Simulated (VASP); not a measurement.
# HgPd (Pmmm) in VASP: further runs

HgPd is run at these levels: PBEsol; tasks: single point.

Everything below comes from runs of VASP 6.6.1. Logs are shortened: lines on timing, memory, paths and dates and some standing lists are left out, and cuts for length are marked.

**1. The cell of the first run**

It takes space group Pmmm (No. 47, orthorhombic). The conventional cell has a = 3.030 Å, b = 3.075 Å, c = 3.692 Å, α = 90.00°, β = 90.00°, γ = 90.00°. Within 3.7 Å of Hg (site symmetry mmm) lie 8 Pd at 2.84 Å and 6 Hg at 3.03 to 3.69 Å. Within 3.7 Å of Pd (site symmetry mmm) lie 8 Hg at 2.84 Å and 6 Pd at 3.03 to 3.69 Å.

**2. Single point, PBEsol (strain +0.0150 x Voigt [0, 1, 0, 0, 0, 0])**

INCAR reads:

```
PREC     = Accurate       # precision mode
ENCUT    = 520            # plane-wave cutoff, eV
EDIFF    = 1E-6           # SCF threshold, eV
ISMEAR   = 0              # smearing method
SIGMA    = 0.15           # smearing width, eV
LREAL    = False          # projectors in reciprocal space
LASPH    = True           # aspherical terms in the spheres
NELM     = 80             # most SCF steps
ALGO     = Fast           # electronic algorithm
ISIF     = 2              # what is computed and relaxed
LWAVE    = False          # write WAVECAR
LCHARG   = True           # write CHGCAR
GGA      = PS             # functional
LELF     = True           # ELF
LVHAR    = True         
NBANDS   = 18             # bands
```

KPOINTS reads:

```
Automatic mesh
0
Gamma
  16 16 14
```

POSCAR reads:

```
HgPd
1.0
    3.0299525574      0.0000000000      0.0000000000
    0.0000000000      3.0754018458      0.0000000000
    0.0000000000      0.0000000000      3.6920000000
Hg Pd
1 1
Direct
    0.0000000000      0.0000000000      0.0000000000
    0.5000000000      0.5000000000      0.5000000000
```

Potentials or basis: VASP PAW PBE potentials, release 64 (Hg, Pd).

Started as:

```sh
$ cat potpaw_PBE.64/Hg/POTCAR potpaw_PBE.64/Pd/POTCAR > POTCAR
$ mpirun -np 1 vasp_std > vasp.out
```

OUTCAR:

```text
PREC = Accurate
   ENCUT = 520
   EDIFF = 1E-6
   ISMEAR = 0
   LREAL = False
   LASPH = True
   NELM = 80
   ISIF = 2
   GGA = PS

 ion  position               nearest neighbor table
   1  0.000  0.000  0.000-   2 2.84   2 2.84   2 2.84   2 2.84   2 2.84   2 2.84   2 2.84   2 2.84

   2  0.500  0.500  0.500-   1 2.84   1 2.84   1 2.84   1 2.84   1 2.84   1 2.84   1 2.84   1 2.84

  LATTYP: Found a simple orthorhombic cell.
 ALAT       =     3.0299525574
 B/A-ratio  =     1.0150000000
 C/A-ratio  =     1.2185009270

  Lattice vectors:

 A1 = (   3.0299525574,   0.0000000000,   0.0000000000)
 A2 = (   0.0000000000,   3.0754018458,   0.0000000000)
 A3 = (   0.0000000000,   0.0000000000,   3.6920000000)

Analysis of symmetry for initial positions (statically):
=====================================================================
 Subroutine PRICEL returns:
 Original cell was already a primitive cell.

 Routine SETGRP: Setting up the symmetry group for a
 simple orthorhombic supercell.

 Subroutine GETGRP returns: Found  8 space group operations
 (whereof  8 operations were pure point group operations)
 out of a pool of  8 trial point group operations.

The static configuration has the point symmetry D_2h.

Analysis of symmetry for dynamics (positions and initial velocities):
=====================================================================
 Subroutine PRICEL returns:
 Original cell was already a primitive cell.

 Routine SETGRP: Setting up the symmetry group for a
 simple orthorhombic supercell.

 Subroutine GETGRP returns: Found  8 space group operations
 (whereof  8 operations were pure point group operations)
 out of a pool of  8 trial point group operations.

The dynamic configuration has the point symmetry D_2h.

 Subroutine INISYM returns: Found  8 space group operations
 (whereof  8 operations are pure point group operations),
 and found     1 'primitive' translations

----------------------------------------------------------------------------------------

                                     Primitive cell

  volume of cell :      34.4032

  direct lattice vectors                    reciprocal lattice vectors
     3.029952557  0.000000000  0.000000000     0.330038171  0.000000000  0.000000000
     0.000000000  3.075401846  0.000000000     0.000000000  0.325160760  0.000000000
     0.000000000  0.000000000  3.692000000     0.000000000  0.000000000  0.270855905

  length of vectors
     3.029952557  3.075401846  3.692000000     0.330038171  0.325160760  0.270855905

  position of ions in fractional coordinates (direct lattice)
     0.000000000  0.000000000  0.000000000
     0.500000000  0.500000000  0.500000000

  ion indices of the primitive-cell ions
   primitive index   ion index
                 1           1
                 2           2

----------------------------------------------------------------------------------------

 KPOINTS: Automatic mesh

Automatic generation of k-mesh.
 Grid dimensions read from file:
 generate k-points for:   16   16   14

 Generating k-lattice:

  Cartesian coordinates                     Fractional coordinates (reciprocal lattice)
     0.020627386  0.000000000  0.000000000     0.062500000  0.000000000  0.000000000
     0.000000000  0.020322547  0.000000000     0.000000000  0.062500000  0.000000000
     0.000000000  0.000000000  0.019346850     0.000000000  0.000000000  0.071428571

  Length of vectors
     0.020627386  0.020322547  0.019346850

  Shift w.r.t. Gamma in fractional coordinates (k-lattice)
     0.000000000  0.000000000  0.000000000

 Subroutine IBZKPT returns following result:
 ===========================================

 Found    648 irreducible k-points:

 Following reciprocal coordinates:
            Coordinates               Weight
  0.000000  0.000000  0.000000      1.000000
  0.062500  0.000000  0.000000      2.000000
  0.125000  0.000000  0.000000      2.000000
  0.187500  0.000000  0.000000      2.000000
  0.250000  0.000000  0.000000      2.000000
  0.312500  0.000000  0.000000      2.000000
[... 16 lines left out ...]
  0.250000  0.125000  0.000000      4.000000
  0.312500  0.125000  0.000000      4.000000
 [... further k-points ...]
   k-points           NKPTS =    648   k-points in BZ     NKDIM =    648   number of bands    NBANDS=     18
   number of dos      NEDOS =    301   number of ions     NIONS =      2
   total plane-waves  NPLWV =  16128
   dimension x,y,z NGX =    24 NGY =   24 NGZ =   28
   dimension x,y,z NGXF=    48 NGYF=   48 NGZF=   56
   ions per type =               1   1
   NGX,Y,Z   is equivalent  to a cutoff of  13.17, 12.97, 12.61 a.u.
   NGXF,Y,Z  is equivalent  to a cutoff of  26.34, 25.95, 25.22 a.u.
 SYSTEM =  unknown system
   PREC   = accura    normal or accurate (medium, high low for compatibility)
   ISTART =      0    job   : 0-new  1-cont  2-samecut
   ICHARG =      2    charge: 1-file 2-atom 10-const
   ISPIN  =      1    spin polarized calculation?
   LNONCOLLINEAR =      F non collinear calculations
   LSORBIT =      F    spin-orbit coupling
   LASPH  =      T    aspherical Exc in radial PAW
   ENCUT  =  520.0 eV  38.22 Ry    6.18 a.u.   5.63  5.72  6.86*2*pi/ulx,y,z
   NELM   =     80;   NELMIN=  2; NELMDL= -5     # of ELM steps
   EDIFF  = 0.1E-05   stopping-criterion for ELM
   LREAL  =      F    real-space projection
   EDIFFG = 0.1E-04   stopping-criterion for IOM
   NSW    =      0    number of steps for IOM
   IBRION =     -1    ionic relax: 0-MD 1-quasi-New 2-CG
   NFREE  =      0    steps in history (QN), initial steepest desc. (CG)
   ISIF   =      2    stress and relaxation
   ISYM   =      2    0-nonsym 1-usesym 2-fastsym
   POTIM  = 0.5000    time-step for ionic-motion
   TEBEG  =    0.0;   TEEND  =   0.0 temperature during run
   PSTRESS=    0.0 pullay stress
   NELECT =      22.0000    total number of electrons
   NUPDOWN=      -1.0000    fix difference up-down
   EMIN   =  10.00;   EMAX   =-10.00  energy-range for DOS
   EFERMI =   0.00;   METHOD = LEGACY
   ISMEAR =     0;   SIGMA  =   0.15  broadening in eV -4-tet -1-fermi 0-gaus
   EFERMI_NEDOS =   21; number of points for ismear=-14 and -15
   IALGO  =     68    algorithm
   IMIX   =      4    mixing-type and parameters
     AMIX     =   0.40;   BMIX     =  1.00
     AMIX_MAG =   1.60;   BMIX_MAG =  1.00
  volume/ion in A,a.u.               =      17.20       116.08
  Fermi-wavevector in a.u.,A,eV,Ry     =   1.410423  2.665312 27.065960  1.989292
  Thomas-Fermi vector in A             =   2.532378
   LORBIT       =      0    0 simple, 1 ext, 2 COOP (PROOUT), +10 PAW based schemes
   GGA     = PS    functional components
   LHFCALC =     F    Hartree Fock is set to
   AEXX    =    0.0000 exact exchange contribution
   IVDW    =     0    specifies the selected vdW correction
   LEPSILON=     F    determine dielectric tensor
   LRPA    =     F    only Hartree local field effects (RPA)
 non-spin polarized calculation
 RMM-DIIS sequential band-by-band and
 Gauss-broadening in eV      SIGMA  =   0.15
  energy-cutoff  :      520.00
  volume of cell :       34.40
 maximum number of plane-waves:       942
 NGX is ok and might be reduce to    24
   NGX = 11   NGY = 11   NGZ = 13

 number of electron      22.0000000 magnetization

 Free energy of the ion-electron system (eV)
  ---------------------------------------------------
  ext. energy  EPLUGINS =         0.00000000
  ---------------------------------------------------
  free energy    TOTEN  =        -6.98390708 eV

  energy without entropy =       -6.97766948  energy(sigma->0) =       -6.98078828

 E-fermi :   6.6087     XC(G=0): -12.6446

 val. band max:        6.6059083040   @ k =   0.1250   0.5000   0.5000
 cond. band min:       6.6153609577   @ k =   0.0625   0.1250   0.2857
 fundamental gap:      0.0094526537
 Fermi energy:         6.6086695911

 k-point     1 :       0.0000    0.0000    0.0000
  band No.  band energies     occupation
      1      -3.0575      2.00000
      2      -1.8677      2.00000
      3      -1.5890      2.00000
      4      -0.3670      2.00000
      5      -0.3008      2.00000
      6       0.1255      2.00000
[... 10 lines left out ...]
     17      22.2539      0.00000
     18      22.6921      0.00000

 k-point     2 :       0.0625    0.0000    0.0000
  band No.  band energies     occupation
      1      -2.9758      2.00000
      2      -1.8308      2.00000
      3      -1.5623      2.00000
      4      -0.3549      2.00000
      5      -0.3270      2.00000
      6       0.1011      2.00000
[... 10 lines left out ...]
     17      22.3331      0.00000
     18      23.0066      0.00000

 k-point     3 :       0.1250    0.0000    0.0000
  band No.  band energies     occupation
      1      -2.7403      2.00000
      2      -1.7211      2.00000
      3      -1.4802      2.00000
      4      -0.4009      2.00000
      5      -0.3201      2.00000
      6       0.0325      2.00000
[... 10 lines left out ...]
     17      22.5258      0.00000
     18      23.7569      0.00000

 k-point     4 :       0.1875    0.0000    0.0000
  band No.  band energies     occupation
      1      -2.3900      2.00000
      2      -1.5386      2.00000
      3      -1.3305      2.00000
      4      -0.5096      2.00000
      5      -0.2667      2.00000
      6      -0.0684      2.00000
[... 375 lines left out ...]
      4      -0.5719      2.00000
      5      -0.3215      2.00000
      6      -0.1460      2.00000
[... 10 lines left out ...]
     17      23.0178      0.00000
     18      23.6264      0.00000

 k-point    23 :       0.2500    0.1250    0.0000
  band No.  band energies     occupation
      1      -1.7277      2.00000
      2      -1.2304      2.00000
      3      -1.0136      2.00000
      4      -0.6911      2.00000
      5      -0.3144      2.00000
      6      -0.2104      2.00000
[... 10 lines left out ...]
     17      22.5455      0.00000
     18      23.0604      0.00000

 k-point    24 :       0.3125    0.1250    0.0000
  band No.  band energies     occupation
      1      -1.4750      2.00000
      2      -1.0869      2.00000
      3      -0.8147      2.00000
      4      -0.7261      2.00000
      5      -0.3018      2.00000
      6      -0.0022      2.00000
[... 10 lines left out ...]
     17      21.4146      0.00000
     18      21.8594      0.00000

 [... further k-points ...]

------------------------ aborting loop because EDIFF is reached ----------------------------------------

  FORCE on cell =-STRESS in cart. coord.  units (eV):
  Direction    XX          YY          ZZ          XY          YZ          ZX
  --------------------------------------------------------------------------------------
  -------------------------------------------------------------------------------------
  Total       -0.2041456     -0.4066103     -0.1260091      0.0000000      0.0000000      0.0000000
  in kB       -9.5071674    -18.9360565     -5.8683098      0.0000000      0.0000000      0.0000000
  external PRESSURE =     -11.4371779 kB  Pullay stress =       0.0000000 kB

 VOLUME and BASIS-vectors are now :
 -----------------------------------------------------------------------------
  energy-cutoff  :      520.00
  volume of cell :       34.40
      direct lattice vectors                 reciprocal lattice vectors
     3.029952557  0.000000000  0.000000000     0.330038171  0.000000000  0.000000000
     0.000000000  3.075401846  0.000000000     0.000000000  0.325160760  0.000000000
     0.000000000  0.000000000  3.692000000     0.000000000  0.000000000  0.270855905

 POSITION                                       TOTAL-FORCE (eV/Angst)
 -----------------------------------------------------------------------------------
      0.00000      0.00000      0.00000         0.000000      0.000000      0.000000
      1.51498      1.53770      1.84600         0.000000      0.000000      0.000000
 -----------------------------------------------------------------------------------
    total drift:                                0.000000      0.000000     -0.000000

  FREE ENERGIE OF THE ION-ELECTRON SYSTEM (eV)
  ---------------------------------------------------
  free  energy   TOTEN  =        -6.9839070767 eV

  energy  without entropy=       -6.9776694770  energy(sigma->0) =       -6.98078828
```

Run time: 2.4 min. Hardware: 1 thread of AMD EPYC 9R45 (Zen 5), shared host; peak memory 0.47 GiB.

What came out:

| Item | Value |
| --- | --- |
| Free energy | -6.9839 eV |
| Pressure | -1.1 GPa |
| Band gap on the k mesh | zero (bands 11 and 12 overlap by 3.70 eV) |

Stress tensor (GPa, compression positive):
```
-0.95  0.00  0.00
 0.00 -1.89  0.00
 0.00  0.00 -0.59
```

Caveat: the cell differs from its parent crystal (strain +0.0150 x Voigt [0, 1, 0, 0, 0, 0]); the PAW data sets were made with another functional, which shifts forces and pressure a little; spin-orbit coupling is left out, which moves the levels of the heavy elements.

**3. Single point, PBEsol (strain +0.0300 x Voigt [0, 1, 0, 0, 0, 0])**

INCAR reads:

```
SYSTEM = HgPd
ALGO = Fast
EDIFF = 1E-7
ENCUT = 520
GGA = PS
ISIF = 2
ISMEAR = 0
LASPH = .TRUE.
LCHARG = .FALSE.
LREAL = .FALSE.
LWAVE = .FALSE.
NBANDS = 18
NELM = 60
PREC = Accurate
SIGMA = 0.15
```

KPOINTS reads:

```
k-points
0
G
  16 16 14
  0 0 0
```

Edit POSCAR of step 2 so:

```diff
@@ -3,3 +3,3 @@
     3.0299525574      0.0000000000      0.0000000000
-    0.0000000000      3.0754018458      0.0000000000
+    0.0000000000      3.1208511341      0.0000000000
     0.0000000000      0.0000000000      3.6920000000
```

Potentials or basis: VASP PAW PBE potentials, release 64 (Hg, Pd).

Started as:

```sh
$ cat potpaw_PBE.64/Hg/POTCAR potpaw_PBE.64/Pd/POTCAR > POTCAR
$ mpirun -np 1 vasp_std > vasp.out
```

OUTCAR:

```text
SYSTEM = HgPd
   EDIFF = 1E-7
   ENCUT = 520
   GGA = PS
   ISIF = 2
   ISMEAR = 0
   LASPH = .TRUE.
   LREAL = .FALSE.
   NELM = 60
   PREC = Accurate

 ion  position               nearest neighbor table
   1  0.000  0.000  0.000-   2 2.85   2 2.85   2 2.85   2 2.85   2 2.85   2 2.85   2 2.85   2 2.85

   2  0.500  0.500  0.500-   1 2.85   1 2.85   1 2.85   1 2.85   1 2.85   1 2.85   1 2.85   1 2.85

  LATTYP: Found a simple orthorhombic cell.
 ALAT       =     3.0299525574
 B/A-ratio  =     1.0300000000
 C/A-ratio  =     1.2185009270
[... 697 lines left out ...]

  FORCE on cell =-STRESS in cart. coord.  units (eV):
  Direction    XX          YY          ZZ          XY          YZ          ZX
  --------------------------------------------------------------------------------------
  -------------------------------------------------------------------------------------
  Total       -0.5414294     -0.8649843     -0.5620553     -0.0000000      0.0000000      0.0000000
  in kB      -24.8474491    -39.6961346    -25.7940202     -0.0000000      0.0000000      0.0000000
  external PRESSURE =     -30.1125346 kB  Pullay stress =       0.0000000 kB

 VOLUME and BASIS-vectors are now :
 -----------------------------------------------------------------------------
  energy-cutoff  :      520.00
  volume of cell :       34.91
      direct lattice vectors                 reciprocal lattice vectors
     3.029952557  0.000000000  0.000000000     0.330038171  0.000000000  0.000000000
     0.000000000  3.120851134  0.000000000     0.000000000  0.320425409  0.000000000
     0.000000000  0.000000000  3.692000000     0.000000000  0.000000000  0.270855905

 POSITION                                       TOTAL-FORCE (eV/Angst)
 -----------------------------------------------------------------------------------
      0.00000      0.00000      0.00000         0.000000      0.000000      0.000000
      1.51498      1.56043      1.84600         0.000000      0.000000      0.000000
 -----------------------------------------------------------------------------------
    total drift:                                0.000000      0.000000     -0.000000

  FREE ENERGIE OF THE ION-ELECTRON SYSTEM (eV)
  ---------------------------------------------------
  free  energy   TOTEN  =        -6.9749359429 eV

  energy  without entropy=       -6.9680841116  energy(sigma->0) =       -6.97151003
```

OSZICAR:

```text
N       E                     dE             d eps       ncg     rms          rms(c)
DAV:   1     0.149139428927E+03    0.14914E+03   -0.11836E+04 23824   0.122E+03
DAV:   2    -0.434799072823E+01   -0.15349E+03   -0.14510E+03 24166   0.295E+02
DAV:   3    -0.733942715143E+01   -0.29914E+01   -0.29815E+01 26768   0.468E+01
DAV:   4    -0.735223723716E+01   -0.12810E-01   -0.12808E-01 25844   0.274E+00
DAV:   5    -0.735240209976E+01   -0.16486E-03   -0.16486E-03 25760   0.356E-01    0.894E+00
RMM:   6    -0.702267153240E+01    0.32973E+00   -0.51292E-01 23408   0.563E+00    0.686E+00
RMM:   7    -0.698535794737E+01    0.37314E-01   -0.87870E-02 24067   0.222E+00    0.291E+00
RMM:   8    -0.697701866055E+01    0.83393E-02   -0.15402E-02 24298   0.830E-01    0.110E+00
RMM:   9    -0.697494058856E+01    0.20781E-02   -0.42522E-03 25058   0.633E-01    0.886E-02
RMM:  10    -0.697493268592E+01    0.79026E-05   -0.11970E-04 25971   0.991E-02    0.273E-02
RMM:  11    -0.697493543950E+01   -0.27536E-05   -0.17586E-05 27146   0.308E-02    0.700E-03
RMM:  12    -0.697493602379E+01   -0.58429E-06   -0.36449E-06 26959   0.148E-02    0.486E-03
RMM:  13    -0.697493586312E+01    0.16068E-06   -0.15463E-06 27547   0.849E-03    0.316E-03
RMM:  14    -0.697493594293E+01   -0.79816E-07   -0.38775E-07 19488   0.430E-03
   1 F= -.69749359E+01 E0= -.69715100E+01  d E =-.685183E-02
```

stdout:

```text
POSCAR found type information on POSCAR HgPd
 POSCAR found :  2 types and       2 ions
 scaLAPACK will be used
 -----------------------------------------------------------------------------
|                                                                             |
|                                                                             |
|     You enforced a specific xc type in the INCAR file but a different       |
|     I HOPE YOU KNOW WHAT YOU ARE DOING!                                     |
|                                                                             |
 -----------------------------------------------------------------------------

 LDA part: xc-table for (Slater+PW92), standard interpolation
 POSCAR, INCAR and KPOINTS ok, starting setup
 FFT: planning ... GRIDC
 FFT: planning ... GRID_SOFT
 FFT: planning ... GRID
 WAVECAR not read
 entering main loop
```

Wall time 2.9 min (1 thread of AMD EPYC 9R45 (Zen 5), shared host); peak memory 0.47 GiB.

Results:

| Item | Value |
| --- | --- |
| Free energy | -6.9749 eV |
| Pressure | -3.0 GPa |
| Band gap on the k mesh | zero (bands 11 and 12 overlap by 3.59 eV) |

Caveat: the cell differs from its parent crystal (strain +0.0300 x Voigt [0, 1, 0, 0, 0, 0]); the cell stands under tension; the PAW data sets were made with another functional, which shifts forces and pressure a little; spin-orbit coupling is left out, which moves the levels of the heavy elements.
